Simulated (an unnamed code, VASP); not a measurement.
**C (amorphous carbon) in two plane-wave programs**

Aim: how closely do two programs agree when they are given the same cell, functional and k mesh? Of the first pair: The structure shown is the start of the unnamed-code relaxation below; VASP solves that cell, so the two are compared at the walk's first step.

Calculated with the unnamed code; plane waves, with VASP 6.6.1 beside it; revPBE.

**1. Starting point**

The cell holds 160 atoms: 160 C. Its edges and angles: a = 10.861 Å, b = 10.861 Å, c = 10.861 Å, α = 90.0°, β = 90.0°, γ = 90.0°. As first built, before any earlier steps moved the atoms or strained the cell (in the runner's words): 160 atoms (160 C) placed at random at 2.49 g/cm^3, melted at 5500 K for 10 ps at fixed volume with the LCBOP (Los and Fasolino, Phys. Rev. B 68, 024107 (2003)). Quenched from 5500 K to 700 K at 500 K/ps and fixed volume, held 5 ps.

**2. The unnamed code: relaxation, revPBE**

The unnamed code runs on its default PAW (the set named soft_2) files.

The two programs are compared at the cell with which this relaxation starts, whose forces are those of its first step.

Contents of input.yaml:

```yaml
crystal:
  lattice:
    - [10.8607, 0.0, 0.0]
    - [0.0, 10.8607, 0.0]
    - [0.0, 0.0, 10.8607]
  atoms:
    - { symbol: C, position: [0.70902, 0.62782, 0.19501] }
    - { symbol: C, position: [0.85091, 0.07096, 0.8016] }
    - { symbol: C, position: [0.16584, 0.11367, 0.89488] }
    - { symbol: C, position: [0.6071, 0.2645, 0.46702] }
    - { symbol: C, position: [0.16489, 0.24008, 0.68807] }
    - { symbol: C, position: [0.38213, 0.8528, 0.02996] }
    - { symbol: C, position: [0.57717, 0.60311, 0.6407] }
    - { symbol: C, position: [0.24625, 0.74426, 0.2599] }
    - { symbol: C, position: [0.4506, 0.66724, 0.29589] }
    - { symbol: C, position: [0.15617, 0.08051, 0.13998] }
    - { symbol: C, position: [0.45347, 0.60726, 0.67151] }
    - { symbol: C, position: [0.59809, 0.12511, 0.94472] }
    - { symbol: C, position: [0.7392, 0.96645, 0.56232] }
    - { symbol: C, position: [0.61041, 0.77237, 0.49442] }
    - { symbol: C, position: [0.67102, 0.90606, 0.0265] }
    - { symbol: C, position: [0.94572, 0.55635, 0.75667] }
    - { symbol: C, position: [0.96013, 0.06393, 0.56124] }
    - { symbol: C, position: [0.8038, 0.08023, 0.38244] }
    - { symbol: C, position: [0.78437, 0.33962, 0.79117] }
    - { symbol: C, position: [0.12277, 0.4436, 0.58266] }
    - { symbol: C, position: [0.40213, 0.80631, 0.5434] }
    - { symbol: C, position: [0.9237, 0.97272, 0.76497] }
    - { symbol: C, position: [0.46893, 0.75717, 0.98036] }
    - { symbol: C, position: [0.47198, 0.98378, 0.7505] }
    - { symbol: C, position: [0.14891, 0.16139, 0.48476] }
    - { symbol: C, position: [0.51142, 0.35882, 0.01802] }
    - { symbol: C, position: [0.18084, 0.32274, 0.24028] }
    - { symbol: C, position: [0.3389, 0.0078, 0.7627] }
    - { symbol: C, position: [0.55742, 0.29326, 0.12887] }
    - { symbol: C, position: [0.54216, 0.0473, 0.65602] }
[... 124 atom lines left out ...]
    - { symbol: C, position: [0.37463, 0.31534, 0.96621] }
    - { symbol: C, position: [0.66435, 0.37042, 0.83858] }
    - { symbol: C, position: [0.25385, 0.84168, 0.0002] }
    - { symbol: C, position: [0.21018, 0.11703, 0.3804] }
    - { symbol: C, position: [0.81278, 0.2892, 0.55544] }
    - { symbol: C, position: [0.26178, 0.95764, 0.65563] }
kpoints:
  mp_grid: { grid: [1, 1, 1] }
hamiltonian:
  xc: revpbe
scf:
  occupations: { method: gaussian, width: 0.05 }
output:
  forces: true
relax:
  f_tol: 0.05
  max_steps: 150
  cell: {}
```

Run with:

```bash
dft run input.yaml --threads 4 --pin off --max-ram 8192MiB --backend cpu --events-out ev --progress --plain --runs-dir out
```

Numbers of over 12 decimals in the logs are rounded to 6 here.

The program printed:

```text
Engine: dft, aarch64-unknown-linux-gnu
Pseudopotentials: kind: paw
Pseudopotential: C, paw, valence charge 4, recommended cutoff 420 eV (normal), C.paw
Functional definition: revPBE
  parameter kappa = 1.245
  parameter beta = 0.066725
  exchange = pbe_x(kappa = kappa, mu = beta*pi^2/3)
  correlation = pbe_c(beta = beta)
Crystal: 160 atoms, lattice volume = 1281.072 Å³
Basis set: ecut = 420 eV, 25173 PW (Γ), exchange–correlation on 150×150×150 points (8 copies of the dense FFT grid, shifted against one another)
Bands: 480, of which v1, the nominal top of the filled ones, is band 320 counted from 1 (319 counted from 0)
Symmetry: 1 space group operations
Space group: P1 (ITA 1), of the structure as read, at distance tolerance 1.1e-4 Å
k-points: 1
Non-local potential: C, projectors of the file, l = 0: 2, l = 1: 2, l = 2: 1
PAW form: soft (Blöchl's): semilocal exchange-correlation on the pseudo side does not see the compensation charge
PAW frozen core: C, regenerated for the run's functional, and the local potential with it (the file was generated under x = pbe(κ = 0.804, μ = 0.219515), c = pbe(β = 0.066725))
PAW one-centre angular grid: C, 110 points (default); XC on 64 Gauss nodes
Initial density: superposition of atomic densities (neutral atoms: chi_scale 0, normalization atom), corrected by the library's trained network
Initial wavefunctions: pseudopotential atomic-orbital guess
Functional: x = revpbe(κ = 1.245, μ = 0.219515), c = pbe(β = 0.066725)
SCF iter   1: F=—  HF=-40136.736241 eV  |F-HF|=—  |Δ(HF+E_count)|=         —  Δρ=1.63e-2  dr2=8.72e0  ethr=1.77e-3  ⟨swp⟩=5.0  Hψ=1930  notcnv=0  defer=124
preconditioner: auto → Kerker (q_TF=auto, 2.430 Å⁻¹)  [metal: Δε(μ)=0.039 eV  Ē_g=14.308 eV  σ=0.050 eV  W_gap=0.41  n_scr=304 (ndim 8)  ℏωp=26.2 eV  f_vac=0.008  D(μ)=44.91/eV (n_scr^D=340)]
SCF iter   2: F=—  HF=-40136.242344 eV  |F-HF|=—  |Δ(HF+E_count)|=   4.94e-1  Δρ=8.71e-3  dr2=3.41e0  ethr=1.36e-3  ⟨swp⟩=1.0  Hψ=552  notcnv=0  defer=124
SCF iter   3: F=—  HF=-40135.956271 eV  |F-HF|=—  |Δ(HF+E_count)|=   2.86e-1  Δρ=2.29e-3  dr2=1.72e-1  ethr=5.33e-4  ⟨swp⟩=2.0  Hψ=375  notcnv=0  defer=124
SCF iter   4: F=—  HF=-40135.957271 eV  |F-HF|=—  |Δ(HF+E_count)|=   1.00e-3  Δρ=9.85e-4  dr2=2.42e-2  ethr=2.69e-5  ⟨swp⟩=2.0  Hψ=479  notcnv=0  defer=135
SCF iter   5: F=—  HF=-40135.957303 eV  |F-HF|=—  |Δ(HF+E_count)|=   3.20e-5  Δρ=2.77e-4  dr2=3.86e-3  ethr=3.79e-6  ⟨swp⟩=2.0  Hψ=551  notcnv=0  defer=135
SCF iter   6: F=—  HF=-40135.957820 eV  |F-HF|=—  |Δ(HF+E_count)|=   5.17e-4  Δρ=1.08e-4  dr2=6.06e-4  ethr=6.03e-7  ⟨swp⟩=3.0  Hψ=722  notcnv=0  defer=135
SCF iter   7: F=—  HF=-40135.957944 eV  |F-HF|=—  |Δ(HF+E_count)|=   1.24e-4  Δρ=4.18e-5  dr2=8.14e-5  ethr=9.47e-8  ⟨swp⟩=2.0  Hψ=418  notcnv=0  defer=135
SCF iter   8: F=—  HF=-40135.955646 eV  |F-HF|=—  |Δ(HF+E_count)|=   2.30e-3  Δρ=1.70e-5  dr2=1.23e-5  ethr=1.27e-8  ⟨swp⟩=2.0  Hψ=650  notcnv=0  defer=149
SCF iter   9: F=—  HF=-40135.955653 eV  |F-HF|=—  |Δ(HF+E_count)|=   6.70e-6  Δρ=6.95e-6  dr2=1.84e-6  ethr=1.92e-9  ⟨swp⟩=2.0  Hψ=554  notcnv=0  defer=149
SCF iter  10: F=—  HF=-40135.955654 eV  |F-HF|=—  |Δ(HF+E_count)|=   1.32e-6  Δρ=2.65e-6  dr2=2.97e-7  ethr=2.88e-10  ⟨swp⟩=2.0  Hψ=634  notcnv=0  defer=149
SCF iter  11: F=-40135.955655 eV  HF=-40135.955655 eV  |F-HF|=9.37e-9  |Δ(HF+E_count)|=   2.02e-7  Δρ=1.14e-6  dr2=5.96e-8  ethr=1.56e-11  ⟨swp⟩=4.0  Hψ=1275  notcnv=0
SCF 1 converged in 11 iterations: F = -40135.955655 eV  dr2 = 5.96e-8
  greatest PAW one-centre occupation: 0.696 electrons in one spin orbital (limit 2), on the C atom at site 81 (counted from 0), in its partial waves of l = 0
relax step   1: F+E_penalty+E_count = -40135.95565460 eV  Δ(F+E_penalty+E_count) = +0.000e0 eV  max|allowed force component| = 5.867e0 eV/Å  Δτ_max = 0.0000 Å  P = +3.892 GPa  Ω = 1281.072 Å³  (11 SCF iters, dr2 threshold 1.00e-7 eV, accepted)
Crystal: 160 atoms, lattice volume = 1302.719 Å³
Basis set: ecut = 420 eV, 25429 PW (Γ), exchange–correlation on 150×150×150 points (8 copies of the dense FFT grid, shifted against one another)
Initial density: handed on by an earlier stage of this run
Initial wavefunctions: those handed on with the density
iter 1 solved again at ethr=7.20e-4 eV; its pass at ethr=3.10e-3 eV (dr2=4.60e0 eV) is discarded
SCF iter   1: F=—  HF=-40151.241225 eV  |F-HF|=—  |Δ(HF+E_count)|=         —  Δρ=2.08e-2  dr2=4.62e0  ethr=7.20e-4  ⟨swp⟩=6.0  Hψ=2419  notcnv=0
preconditioner: auto → LDOS  [metal: Δε(μ)=0.022 eV  Ē_g=14.241 eV  σ=0.050 eV  W_gap=0.24  n_scr=308 (ndim 8)  ℏωp=26.0 eV  f_vac=0.011  D(μ)=54.55/eV (n_scr^D=460)  β→1.0]
SCF iter   2: F=—  HF=-40150.490503 eV  |F-HF|=—  |Δ(HF+E_count)|=   7.51e-1  Δρ=8.82e-3  dr2=1.25e0  ethr=7.20e-4  ⟨swp⟩=7.0  Hψ=980  notcnv=0  defer=1
[...]
- { symbol: C, position: [0.597436, 0.985648, 0.959044] }
    - { symbol: C, position: [0.864649, 0.756401, 0.074259] }
    - { symbol: C, position: [0.298619, 0.117012, 0.137374] }
    - { symbol: C, position: [0.908308, 0.625836, 0.065010] }
    - { symbol: C, position: [0.509385, 0.550667, 0.336862] }
    - { symbol: C, position: [0.265608, 0.603767, 0.020972] }
    - { symbol: C, position: [0.309855, 0.100312, 0.861517] }
    - { symbol: C, position: [0.501532, 0.778468, 0.469303] }
    - { symbol: C, position: [0.103136, 0.091610, 0.00860644] }
    - { symbol: C, position: [0.900917, 0.396427, 0.063969] }
    - { symbol: C, position: [0.344483, 0.139167, 0.518127] }
    - { symbol: C, position: [0.042917, 0.724918, 0.651755] }
    - { symbol: C, position: [0.211195, 0.819966, 0.874399] }
    - { symbol: C, position: [0.477838, 0.775330, 0.334953] }
    - { symbol: C, position: [0.290860, 0.606847, 0.889828] }
    - { symbol: C, position: [0.923641, 0.617079, 0.439735] }
    - { symbol: C, position: [0.052755, 0.306793, 0.207911] }
    - { symbol: C, position: [0.776742, 0.183386, 0.092391] }
    - { symbol: C, position: [0.261358, 0.713937, 0.822467] }
    - { symbol: C, position: [0.131937, 0.082116, 0.251750] }
    - { symbol: C, position: [0.122175, 0.964079, 0.712005] }
    - { symbol: C, position: [0.210838, 0.434431, 0.795230] }
    - { symbol: C, position: [0.039343, 0.558460, 0.247747] }
    - { symbol: C, position: [0.228952, 0.730523, 0.396408] }
[...]
- { symbol: C, position: [0.901596, 0.775302, 0.830552] }
    - { symbol: C, position: [0.016140, 0.047353, 0.304878] }
    - { symbol: C, position: [0.378107, 0.299372, 0.967978] }
    - { symbol: C, position: [0.673304, 0.356770, 0.850657] }
    - { symbol: C, position: [0.244997, 0.839249, 0.000201681] }
    - { symbol: C, position: [0.199255, 0.162207, 0.347116] }
    - { symbol: C, position: [0.804704, 0.311180, 0.568213] }
    - { symbol: C, position: [0.256600, 0.961025, 0.675590] }
```

It took 11 min on 4 threads of Arm Neoverse V1, shared host; peak memory 1.9 GiB.

The column dr2 measures how far the density is from self-consistency, as an energy; F and HF (Harris–Foulkes) agree once it is small.

**3. VASP: single point, revPBE, start cell, pair 1**

The same cell, functional, mesh and smearing now go to VASP, with its own data sets.

Lines of VASP's logs that name or quote its potential files are left out.

Contents of INCAR:

```
SYSTEM = C
PREC = Accurate
ENCUT = 520
EDIFF = 1E-06
NELM = 120
ISMEAR = 0
SIGMA = 0.05
LREAL = Auto
ALGO = Normal
GGA = RE
NBANDS = 432
LORBIT = 11
LWAVE = .FALSE.
LCHARG = .FALSE.
ISIF = 2
LASPH = .TRUE.
GGA_COMPAT = .FALSE.
EFERMI = MIDGAP
```

Contents of POSCAR:

```
C
1.0
   10.8607000000      0.0000000000      0.0000000000
    0.0000000000     10.8607000000      0.0000000000
    0.0000000000      0.0000000000     10.8607000000
C
160
Direct
    0.7090242802      0.6278232526      0.1950058468
    0.8509120038      0.0709622768      0.8015965822
    0.1658364562      0.1136667066      0.8948778624
    0.6070971484      0.2645041296      0.4670233042
    0.1648880827      0.2400766065      0.6880679883
    0.3821300653      0.8527995433      0.0299612364
    0.5771727421      0.6031102968      0.6406953511
    0.2462456379      0.7442614196      0.2599003747
    0.4505971070      0.6672406014      0.2958925299
    0.1561685711      0.0805104643      0.1399817691
    0.4534698500      0.6072628836      0.6715128859
    0.5980922040      0.1251116411      0.9447181121
    0.7391972893      0.9664478349      0.5623210290
    0.6104118519      0.7723719466      0.4944156454
    0.6710156804      0.9060557791      0.0264992128
    0.9457217306      0.5563545628      0.7566731426
    0.9601314832      0.0639277395      0.5612437504
    0.8037971770      0.0802342390      0.3824431206
    0.7843693316      0.3396189933      0.7911736813
    0.1227729336      0.4435993997      0.5826604178
    0.4021287762      0.8063108271      0.5433995967
    0.9236973676      0.9727181489      0.7649691088
    0.4689292587      0.7571703481      0.9803603819
    0.4719769444      0.9837763680      0.7505041112
    0.1489130535      0.1613892291      0.4847569678
    0.5114219157      0.3588166509      0.0180190964
    0.1808354894      0.3227416281      0.2402791717
    0.3389008075      0.0077987607      0.7627040614
    0.5574226339      0.2932591822      0.1288683050
    0.5421565829      0.0472989770      0.6560166472
[... 124 atom lines left out ...]
    0.3746259449      0.3153387903      0.9662084396
    0.6643494434      0.3704181130      0.8385831484
    0.2538510409      0.8416768717      0.0002025652
    0.2101798227      0.1170274476      0.3803990535
    0.8127837064      0.2891986704      0.5554430193
    0.2617787067      0.9576362481      0.6556299318
```

Contents of KPOINTS:

```
Automatic mesh
0
Gamma
1 1 1
0 0 0
```

PAW data sets: C (PBE family, release 64).

Run with:

```bash
export OMP_NUM_THREADS=4
mpirun -np 1 vasp_gam
```

The program printed:

```text
[banner, memory and clock lines left out]
running    1 mpi-ranks, on    1 nodes
[...]
Offloading initialized ...    1 GPUs detected
[...]
|                                                                             |
|               ----> ADVICE to this user running VASP <----                  |
|                                                                             |
|     You enforced a specific xc type in the INCAR file but a different       |
|     [... a line on the potential file left out ...]
|     I HOPE YOU KNOW WHAT YOU ARE DOING!                                     |
|                                                                             |

 LDA part: xc-table for (Slater+PW92), standard interpolation
 POSCAR, INCAR and KPOINTS ok, starting setup
[...]
entering main loop
       N       E                     dE             d eps       ncg     rms          rms(c)
DAV:   1     0.445739573981E+04    0.44574E+04   -0.37686E+05   864   0.149E+03
DAV:   2    -0.900831534739E+03   -0.53582E+04   -0.50295E+04  1112   0.340E+02
DAV:   3    -0.131131217083E+04   -0.41048E+03   -0.39500E+03  1016   0.927E+01
DAV:   4    -0.132272289514E+04   -0.11411E+02   -0.11323E+02  1024   0.164E+01
[...]
DAV:  20    -0.125289170276E+04   -0.11303E-04   -0.17337E-05   968   0.681E-03    0.467E-03
DAV:  21    -0.125289170457E+04   -0.18031E-05   -0.39109E-06   784   0.324E-03    0.207E-03
DAV:  22    -0.125289170477E+04   -0.20716E-06   -0.65966E-07   528   0.145E-03
   1 F= -.12528917E+04 E0= -.12528554E+04  d E =-.727065E-01
```

Parts of OUTCAR (step 3):

```text
  FREE ENERGIE OF THE ION-ELECTRON SYSTEM (eV)
  ---------------------------------------------------
  free  energy   TOTEN  =     -1252.8917047724 eV

  energy  without entropy=    -1252.8189982891  energy(sigma->0) =    -1252.85535153
```

The gap is under twice the smearing width, so the edge states are partly filled and the run can't tell a small gap from a semimetal.

**4. Comparison**

Known differences besides the potentials themselves: the cutoff is 420 eV in the unnamed code and 520 eV in VASP (PREC = Accurate, projectors in real space); the unnamed code makes its cores anew for this functional, VASP keeps those of its PBE data sets. Total energies have different zeros and are not compared.

Forces on 9 of the 160 atoms, those with the largest forces and the largest differences (eV/Å; atoms numbered as in POSCAR):

```tsv
atom	unnamed code x, y, z	VASP x, y, z
C39	5.867, -0.784, 1.060	5.893, -0.768, 1.052
C49	0.242, -4.544, -3.349	0.257, -4.559, -3.336
C79	-4.186, 2.032, 0.888	-4.225, 1.996, 0.890
C104	-5.377, 0.849, -2.226	-5.384, 0.879, -2.218
C106	-0.872, 5.553, 0.279	-0.869, 5.558, 0.283
C108	5.188, 1.419, -0.936	5.185, 1.429, -0.914
C110	-3.169, 5.471, -2.489	-3.175, 5.478, -2.506
C131	0.858, -0.030, 1.198	0.814, 0.000, 1.197
C145	-4.356, 0.415, 3.237	-4.387, 0.445, 3.219
```

The forces differ by 14 meV/Å r.m.s., which is 0.8 % of the r.m.s. force of 1.710 eV/Å (both taken over all components).

**5. The unnamed code: relaxation, revPBE**

This run makes the geometry at which the two programs are then compared. The cell compared in this pair holds 1303.72 Å³, against 1281.07 Å³ for the pair before.

The structure compared here is the end of the unnamed-code relaxation.

This is the run of step 2 again, met here at its other cell.

**6. VASP: single point, revPBE, relaxed cell, pair 2**

The same cell, functional, mesh and smearing now go to VASP, with its own data sets.

INCAR: that of step 3 with these lines changed.

```diff
@@ -2,3 +2,3 @@
 PREC = Accurate
-ENCUT = 520
+ENCUT = 600
 EDIFF = 1E-06
```

Contents of POSCAR:

```
C
1.0
   10.7833350000      0.3868300000     -0.0263490000
    0.3868300000     11.0414060000      0.1262290000
   -0.0263490000      0.1262290000     10.9651010000
C
160
Direct
    0.6990200000      0.6327000000      0.1905000000
    0.8208600000      0.0781800000      0.8072600000
    0.1754400000      0.1261000000      0.8970800000
    0.6209300000      0.2677800000      0.4660200000
    0.1774400000      0.2458300000      0.6874700000
    0.3723000000      0.8463600000      0.0407700000
    0.5885000000      0.6230100000      0.6338600000
    0.2332500000      0.7420700000      0.2634900000
    0.4302100000      0.6586600000      0.3090500000
    0.1681000000      0.0812200000      0.1277700000
    0.4679800000      0.5929900000      0.6733600000
    0.5985200000      0.1162000000      0.9686600000
    0.7426800000      0.9824100000      0.5616900000
    0.6268300000      0.7982000000      0.4926200000
    0.6610200000      0.8902200000      0.0454000000
    0.9501800000      0.5541600000      0.7605300000
    0.9507400000      0.0837000000      0.5629200000
    0.8090700000      0.0944500000      0.3821300000
    0.7863300000      0.3365800000      0.7892600000
    0.1257900000      0.4435800000      0.5714400000
    0.4021000000      0.7907200000      0.5659900000
    0.9126100000      0.9833800000      0.7668400000
    0.4757600000      0.7549000000      0.9833800000
    0.4785900000      0.9873300000      0.7535700000
    0.1371700000      0.1837300000      0.4741700000
    0.5091700000      0.3576600000      0.0129300000
    0.1845300000      0.2897700000      0.2606900000
    0.3404600000      0.0101900000      0.7639500000
    0.5586700000      0.2930200000      0.1248900000
    0.5367400000      0.0405100000      0.6565700000
[... 124 atom lines left out ...]
    0.3781100000      0.2993700000      0.9679800000
    0.6733000000      0.3567700000      0.8506600000
    0.2450000000      0.8392500000      0.0002000000
    0.1992600000      0.1622100000      0.3471200000
    0.8047000000      0.3111800000      0.5682100000
    0.2566000000      0.9610200000      0.6755900000
```

KPOINTS is that of step 3.

The program printed:

```text
[banner, memory and clock lines left out]
running    1 mpi-ranks, on    1 nodes
[...]
Offloading initialized ...    1 GPUs detected
[...]
[... a notice as in an earlier step ...]

 LDA part: xc-table for (Slater+PW92), standard interpolation
 POSCAR, INCAR and KPOINTS ok, starting setup
[...]
entering main loop
       N       E                     dE             d eps       ncg     rms          rms(c)
DAV:   1     0.475227614916E+04    0.47523E+04   -0.40968E+05   872   0.167E+03
DAV:   2    -0.881966007026E+03   -0.56342E+04   -0.52812E+04  1088   0.353E+02
DAV:   3    -0.133314893407E+04   -0.45118E+03   -0.43457E+03  1040   0.965E+01
DAV:   4    -0.134582385100E+04   -0.12675E+02   -0.12553E+02  1008   0.173E+01
[...]
DAV:  18    -0.127705233497E+04   -0.10846E-04   -0.14735E-05   976   0.635E-03    0.500E-03
DAV:  19    -0.127705233784E+04   -0.28750E-05   -0.50745E-06   888   0.365E-03    0.198E-03
DAV:  20    -0.127705233824E+04   -0.39573E-06   -0.73091E-07   536   0.153E-03
   1 F= -.12770523E+04 E0= -.12770521E+04  d E =-.429876E-03
```

Parts of OUTCAR (step 6):

```text
  FREE ENERGIE OF THE ION-ELECTRON SYSTEM (eV)
  ---------------------------------------------------
  free  energy   TOTEN  =     -1277.0523382391 eV

  energy  without entropy=    -1277.0519083626  energy(sigma->0) =    -1277.05212330
```

The run ends at a pressure of -0.11 GPa, with forces up to 0.070 eV/Å.

**7. Comparison**

What differs besides the data sets and the points named for the pairs above, as far as they apply: the cutoff is 420 eV in the unnamed code and 600 eV in VASP (PREC = Accurate, projectors in real space). Total energies have different zeros and are not compared.

The two programs side by side:

```tsv
quantity	unnamed code	VASP	difference
pressure (GPa)	-0.02	-0.11	+0.10
gap on the k mesh (eV)	0.222	0.222	0.000
```

The largest component of a force difference here is 60 meV/Å. A gap on the mesh is an upper bound, since the band edges may lie between its points.

**8. Results**

| Item | Value |
| --- | --- |
| r.m.s. force difference (single point, revPBE, start cell, pair 1) | 0.82 % of the r.m.s. force |
| r.m.s. force difference (single point, revPBE, relaxed cell, pair 2) | 16 meV/Å |

**Reading.** The r.m.s. force difference is 16 meV/Å (single point, revPBE, relaxed cell, pair 2), beyond the 12 meV/Å picked in this series as the mark of a large difference. What causes the difference of the single point, revPBE, relaxed cell, pair 2 pair stays open here. How closely two codes agree says nothing of how well the functional describes the real material.

[Lines on the potential files, build, host, timing and source positions are cut from VASP's logs without a mark.]

[Logs are printed without paths, hosts, clocks, repeated set-up lines and the standing remarks that a program may print on its own settings, such as how far it seeks lower states.]

[Hosts, paths, dates, database ids (printed as entryN), source tags and the programs' standing remarks are cut or masked in the printed files.]

[VASP runs that did not converge can be left out without a line of their own.]
